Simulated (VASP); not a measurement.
# Mg3Au (P6_3/mmc) in VASP: a series of runs

Mg3Au is run at these levels: r2SCAN; tasks: single point.

Everything below comes from runs of VASP 6.6.1. Logs are shortened: lines on timing, memory, paths and dates and some standing lists are left out, and cuts for length are marked.

### Step 1. The cell of the first run

The structure is hexagonal, space group P6_3/mmc (No. 194). Conventional cell: a = 4.538 Å, b = 4.538 Å, c = 9.320 Å, α = 90.00°, β = 90.00°, γ = 120.00°. Within 3.9 Å of Mg (site symmetry 3m) lie 8 Mg at 2.98 to 3.17 Å and 3 Au at 3.01 Å. Within 3.5 Å of Mg (site symmetry -6m2) lie 3 Au at 2.62 Å and 8 Mg at 3.01 to 3.17 Å. Au (site symmetry -6m2) has 9 Mg at 2.62 to 3.01 Å within 3.5 Å.

### Step 2. Single point, r2SCAN

POSCAR

```
Mg3Au
1.0
    4.5380834968      0.0000000000      0.0000000000
   -2.2690417484      3.9300955927      0.0000000000
    0.0000000000      0.0000000000      9.3196786900
Mg Au
6 2
Direct
    0.3333333333      0.6666666667      0.5903744754
    0.6666666667      0.3333333333      0.0903744754
    0.3333333333      0.6666666667      0.9096255246
    0.6666666667      0.3333333333      0.4096255246
    0.3333333333      0.6666666667      0.2500000000
    0.6666666667      0.3333333333      0.7500000000
    0.0000000000      0.0000000000      0.2500000000
    0.0000000000      0.0000000000      0.7500000000
```

INCAR.step1

```
SYSTEM = Mg3Au
PREC     = Accurate       ! precision mode
ENCUT    = 520            ! plane-wave cutoff, eV
ISMEAR   = -1             ! smearing method
SIGMA    = 0.1            ! smearing width, eV
LREAL    = .False.        ! projectors in reciprocal space
LASPH    = .True.         ! aspherical terms in the spheres
NELM     = 80             ! most SCF steps
NBANDS   = 27             ! bands
GGA      = PE             ! functional
ALGO     = Normal         ! electronic algorithm
EDIFF    = 1E-4           ! SCF threshold, eV
LWAVE    = .True.         ! write WAVECAR
LCHARG   = .False.        ! write CHGCAR
```

INCAR.step2

```
SYSTEM = Mg3Au
PREC     = Accurate       ! precision mode
ENCUT    = 520            ! plane-wave cutoff, eV
EDIFF    = 1E-7           ! SCF threshold, eV
ISMEAR   = -1             ! smearing method
SIGMA    = 0.1            ! smearing width, eV
LREAL    = .False.        ! projectors in reciprocal space
LASPH    = .True.         ! aspherical terms in the spheres
NELM     = 80             ! most SCF steps
ALGO     = Normal         ! electronic algorithm
ISIF     = 2              ! what is computed and relaxed
LWAVE    = .False.        ! write WAVECAR
LCHARG   = .True.         ! write CHGCAR
METAGGA  = R2SCAN         ! meta-GGA
LMIXTAU  = .True.       
LELF     = .True.         ! ELF
LVHAR    = .True.       
NBANDS   = 27             ! bands
ISTART   = 1
```

KPOINTS

```
Automatic mesh
0
Gamma
  9 9 4
  0 0 0
```

Potentials or basis: VASP PAW PBE potentials, release 64 (Mg, Au).

Command:

```bash
$ cat potpaw_PBE.64/Mg/POTCAR potpaw_PBE.64/Au/POTCAR > POTCAR
$ cp INCAR.step1 INCAR
$ mpirun -np 1 vasp_std > vasp.out
$ cp INCAR.step2 INCAR
$ mpirun -np 1 vasp_std > vasp.out
```

OUTCAR:

```text
SYSTEM = Mg3Au
   PREC = Accurate
   ENCUT = 520
   EDIFF = 1E-7
   ISMEAR = -1
   LREAL = .False.
   LASPH = .True.
   NELM = 80
   ISIF = 2
   METAGGA = R2SCAN
   ISTART = 1

 ion  position               nearest neighbor table
   1  0.333  0.667  0.590-   3 2.98   6 3.01   8 3.01   6 3.01   8 3.01   8 3.01   6 3.01   4 3.11
                             4 3.11   4 3.11   5 3.17
   2  0.667  0.333  0.090-   4 2.98   5 3.01   7 3.01   5 3.01   7 3.01   7 3.01   5 3.01   3 3.11
                             3 3.11   3 3.11   6 3.17
   3  0.333  0.667  0.910-   1 2.98   6 3.01   8 3.01   6 3.01   8 3.01   8 3.01   6 3.01   2 3.11
                             2 3.11   2 3.11   5 3.17
   4  0.667  0.333  0.410-   2 2.98   5 3.01   7 3.01   5 3.01   7 3.01   7 3.01   5 3.01   1 3.11
                             1 3.11   1 3.11   6 3.17
   5  0.333  0.667  0.250-   7 2.62   7 2.62   7 2.62   2 3.01   4 3.01   2 3.01   4 3.01   2 3.01
                             4 3.01   3 3.17   1 3.17
   6  0.667  0.333  0.750-   8 2.62   8 2.62   8 2.62   3 3.01   1 3.01   3 3.01   1 3.01   1 3.01
                             3 3.01   2 3.17   4 3.17
   7  0.000  0.000  0.250-   5 2.62   5 2.62   5 2.62   2 3.01   4 3.01   4 3.01   2 3.01   4 3.01
                             2 3.01
   8  0.000  0.000  0.750-   6 2.62   6 2.62   6 2.62   1 3.01   3 3.01   1 3.01   3 3.01   1 3.01
                             3 3.01

  LATTYP: Found a hexagonal cell.
 ALAT       =     4.5380834968
 C/A-ratio  =     2.0536595892

  Lattice vectors:

 A1 = (   4.5380834968,   0.0000000000,   0.0000000000)
 A2 = (  -2.2690417484,   3.9300955927,   0.0000000000)
 A3 = (   0.0000000000,   0.0000000000,   9.3196786900)

Analysis of symmetry for initial positions (statically):
=====================================================================
 Subroutine PRICEL returns:
 Original cell was already a primitive cell.

 Routine SETGRP: Setting up the symmetry group for a
 hexagonal supercell.

 Subroutine GETGRP returns: Found 24 space group operations
 (whereof 12 operations were pure point group operations)
 out of a pool of 24 trial point group operations.

The static configuration has the point symmetry D_3d.
 The point group associated with its full space group is D_6h.

Analysis of symmetry for dynamics (positions and initial velocities):
=====================================================================
 Subroutine PRICEL returns:
 Original cell was already a primitive cell.

 Routine SETGRP: Setting up the symmetry group for a
 hexagonal supercell.

 Subroutine GETGRP returns: Found 24 space group operations
 (whereof 12 operations were pure point group operations)
 out of a pool of 24 trial point group operations.

The dynamic configuration has the point symmetry D_3d.
 The point group associated with its full space group is D_6h.

 Subroutine INISYM returns: Found 24 space group operations
 (whereof 12 operations are pure point group operations),
 and found     1 'primitive' translations

----------------------------------------------------------------------------------------

                                     Primitive cell

  volume of cell :     166.2174

  direct lattice vectors                    reciprocal lattice vectors
     4.538083497  0.000000000  0.000000000     0.220357338  0.127223369  0.000000000
    -2.269041748  3.930095593  0.000000000     0.000000000  0.254446737  0.000000000
     0.000000000  0.000000000  9.319678690     0.000000000  0.000000000  0.107299837

  length of vectors
     4.538083497  4.538083497  9.319678690     0.254446737  0.254446737  0.107299837

  position of ions in fractional coordinates (direct lattice)
     0.333333333  0.666666667  0.590374475
     0.666666667  0.333333333  0.090374475
     0.333333333  0.666666667  0.909625525
     0.666666667  0.333333333  0.409625525
     0.333333333  0.666666667  0.250000000
     0.666666667  0.333333333  0.750000000
     0.000000000  0.000000000  0.250000000
     0.000000000  0.000000000  0.750000000

  ion indices of the primitive-cell ions
   primitive index   ion index
                 1           1
                 2           2
                 3           3
                 4           4
                 5           5
                 6           6
                 7           7
                 8           8

----------------------------------------------------------------------------------------

 KPOINTS: Automatic mesh

Automatic generation of k-mesh.
 Grid dimensions read from file:
 generate k-points for:    9    9    4

 Generating k-lattice:

  Cartesian coordinates                     Fractional coordinates (reciprocal lattice)
     0.024484149  0.014135930  0.000000000     0.111111111  0.000000000  0.000000000
     0.000000000  0.028271860  0.000000000     0.000000000  0.111111111  0.000000000
     0.000000000  0.000000000  0.026824959     0.000000000  0.000000000  0.250000000

  Length of vectors
     0.028271860  0.028271860  0.026824959

  Shift w.r.t. Gamma in fractional coordinates (k-lattice)
     0.000000000  0.000000000  0.000000000

 Subroutine IBZKPT returns following result:
 ===========================================

 Found     36 irreducible k-points:

 Following reciprocal coordinates:
            Coordinates               Weight
  0.000000  0.000000  0.000000      1.000000
  0.111111  0.000000  0.000000      6.000000
  0.222222  0.000000  0.000000      6.000000
  0.333333  0.000000  0.000000      6.000000
  0.444444  0.000000  0.000000      6.000000
  0.111111  0.111111  0.000000      6.000000
[... 16 lines left out ...]
  0.333333  0.222222  0.250000     24.000000
  0.333333  0.333333  0.250000      4.000000
 [... further k-points ...]
   k-points           NKPTS =     36   k-points in BZ     NKDIM =     36   number of bands    NBANDS=     27
   number of dos      NEDOS =    301   number of ions     NIONS =      8
   total plane-waves  NPLWV =  90720
   dimension x,y,z NGX =    36 NGY =   36 NGZ =   70
   dimension x,y,z NGXF=    72 NGYF=   72 NGZF=  140
   ions per type =               6   2
   NGX,Y,Z   is equivalent  to a cutoff of  13.19, 13.19, 12.49 a.u.
   NGXF,Y,Z  is equivalent  to a cutoff of  26.38, 26.38, 24.97 a.u.
 SYSTEM =  Mg3Au
   PREC   = accura    normal or accurate (medium, high low for compatibility)
   ISTART =      1    job   : 0-new  1-cont  2-samecut
   ICHARG =      0    charge: 1-file 2-atom 10-const
   ISPIN  =      1    spin polarized calculation?
   LNONCOLLINEAR =      F non collinear calculations
   LSORBIT =      F    spin-orbit coupling
   LASPH  =      T    aspherical Exc in radial PAW
   ENCUT  =  520.0 eV  38.22 Ry    6.18 a.u.   8.44  8.44 17.33*2*pi/ulx,y,z
   NELM   =     80;   NELMIN=  2; NELMDL=  0     # of ELM steps
   EDIFF  = 0.1E-06   stopping-criterion for ELM
   LREAL  =      F    real-space projection
   EDIFFG = 0.1E-05   stopping-criterion for IOM
   NSW    =      0    number of steps for IOM
   IBRION =     -1    ionic relax: 0-MD 1-quasi-New 2-CG
   NFREE  =      0    steps in history (QN), initial steepest desc. (CG)
   ISIF   =      2    stress and relaxation
   ISYM   =      2    0-nonsym 1-usesym 2-fastsym
   POTIM  = 0.5000    time-step for ionic-motion
   TEBEG  =    0.0;   TEEND  =   0.0 temperature during run
   PSTRESS=    0.0 pullay stress
   NELECT =      34.0000    total number of electrons
   NUPDOWN=      -1.0000    fix difference up-down
   EMIN   =  10.00;   EMAX   =-10.00  energy-range for DOS
   EFERMI =   0.00;   METHOD = LEGACY
   ISMEAR =    -1;   SIGMA  =   0.10  broadening in eV -4-tet -1-fermi 0-gaus
   EFERMI_NEDOS =   21; number of points for ismear=-14 and -15
   IALGO  =     38    algorithm
   IMIX   =      4    mixing-type and parameters
     AMIX     =   0.40;   BMIX     =  1.00
     AMIX_MAG =   1.60;   BMIX_MAG =  1.00
  volume/ion in A,a.u.               =      20.78       140.21
  Fermi-wavevector in a.u.,A,eV,Ry     =   0.964589  1.822809 12.659294  0.930432
  Thomas-Fermi vector in A             =   2.094233
   LORBIT       =      0    0 simple, 1 ext, 2 COOP (PROOUT), +10 PAW based schemes
   METAGGA = R2SCAN    functional components
   LHFCALC =     F    Hartree Fock is set to
   AEXX    =    0.0000 exact exchange contribution
   IVDW    =     0    specifies the selected vdW correction
   LEPSILON=     F    determine dielectric tensor
   LRPA    =     F    only Hartree local field effects (RPA)
 non-spin polarized calculation
  energy-cutoff  :      520.00
  volume of cell :      166.22
 maximum number of plane-waves:      4534
 NGX is ok and might be reduce to    36
   NGX = 17   NGY = 17   NGZ = 35

 number of electron      34.0000005 magnetization

 Free energy of the ion-electron system (eV)
  ---------------------------------------------------
  ext. energy  EPLUGINS =         0.00000000
  ---------------------------------------------------
  free energy    TOTEN  =      -127.65170431 eV

  energy without entropy =     -127.56637624  energy(sigma->0) =     -127.60904028

 E-fermi :   4.0204     XC(G=0): -10.0386

 val. band max:        4.0024063444   @ k =   0.2222   0.2222   0.0000
 cond. band min:       4.0299423462   @ k =   0.0000   0.0000   0.0000
 fundamental gap:      0.0275360018
 Fermi energy:         4.0203863085

 k-point     1 :       0.0000    0.0000    0.0000
  band No.  band energies     occupation
      1      -4.2994      2.00000
      2      -3.4554      2.00000
      3      -1.3904      2.00000
      4      -1.3904      2.00000
      5      -1.3554      2.00000
      6      -1.3554      2.00000
[... 19 lines left out ...]
     26       9.0348      0.00000
     27       9.0348      0.00000

 k-point     2 :       0.1111    0.0000    0.0000
  band No.  band energies     occupation
      1      -4.1603      2.00000
      2      -3.3187      2.00000
      3      -1.4194      2.00000
      4      -1.3775      2.00000
      5      -1.3451      2.00000
      6      -1.3120      2.00000
[... 652 lines left out ...]
 k-point    24 :       0.3333    0.3333    0.2500
  band No.  band energies     occupation
      1      -1.5883      2.00000
      2      -1.5883      2.00000
      3      -1.4067      2.00000
      4      -1.4067      2.00000
      5      -1.1278      2.00000
      6      -1.1112      2.00000
[... 19 lines left out ...]
     26      10.2455      0.00000
     27      10.6715      0.00000

 [... further k-points ...]

------------------------ aborting loop because EDIFF is reached ----------------------------------------

  FORCE on cell =-STRESS in cart. coord.  units (eV):
  Direction    XX          YY          ZZ          XY          YZ          ZX
  --------------------------------------------------------------------------------------
  -------------------------------------------------------------------------------------
  Total        2.1614414      2.1614414      1.2325380      0.0000000      0.0000000      0.0000000
  in kB       20.8342332     20.8342332     11.8804902      0.0000000      0.0000000      0.0000000
  external PRESSURE =      17.8496522 kB  Pullay stress =       0.0000000 kB

 VOLUME and BASIS-vectors are now :
 -----------------------------------------------------------------------------
  energy-cutoff  :      520.00
  volume of cell :      166.22
      direct lattice vectors                 reciprocal lattice vectors
     4.538083497  0.000000000  0.000000000     0.220357338  0.127223369  0.000000000
    -2.269041748  3.930095593  0.000000000     0.000000000  0.254446737  0.000000000
     0.000000000  0.000000000  9.319678690     0.000000000  0.000000000  0.107299837

 POSITION                                       TOTAL-FORCE (eV/Angst)
 -----------------------------------------------------------------------------------
     -0.00000      2.62006      5.50210        -0.000000     -0.000000      0.012187
      2.26904      1.31003      0.84226        -0.000000     -0.000000      0.012187
     -0.00000      2.62006      8.47742         0.000000     -0.000000     -0.012187
      2.26904      1.31003      3.81758         0.000000      0.000000     -0.012187
     -0.00000      2.62006      2.32992        -0.000000      0.000000      0.000000
      2.26904      1.31003      6.98976         0.000000     -0.000000     -0.000000
      0.00000      0.00000      2.32992         0.000000      0.000000      0.000000
      0.00000      0.00000      6.98976         0.000000      0.000000      0.000000
 -----------------------------------------------------------------------------------
    total drift:                                0.000000     -0.000000      0.000000

  FREE ENERGIE OF THE ION-ELECTRON SYSTEM (eV)
  ---------------------------------------------------
  free  energy   TOTEN  =      -127.6517043125 eV

  energy  without entropy=     -127.5663762400  energy(sigma->0) =     -127.60904028
```

It took 21 min on 1 thread of Intel Xeon 8259CL, shared host; peak memory 0.42 GiB.

Results:

```
Free energy            : -127.6517 eV
Pressure               : 1.8 GPa
Largest force          : 0.012 eV/Å
Band gap on the k mesh : zero (bands 17 and 18 overlap by 3.86 eV)
```

Forces on the atoms (eV/Å):
```
Mg   0.000  0.000  0.012
Mg   0.000  0.000  0.012
Mg   0.000  0.000 -0.012
Mg   0.000  0.000 -0.012
Mg   0.000  0.000  0.000
Mg   0.000  0.000  0.000
Au   0.000  0.000  0.000
Au   0.000  0.000  0.000
```

Caveat: the PAW data sets were made with another functional, which shifts forces and pressure a little; spin-orbit coupling is left out, which moves the levels of the heavy elements.

[end of part 1 of 2]

The gap in the log of VASP goes by the Fermi energy; the results here count the filled bands.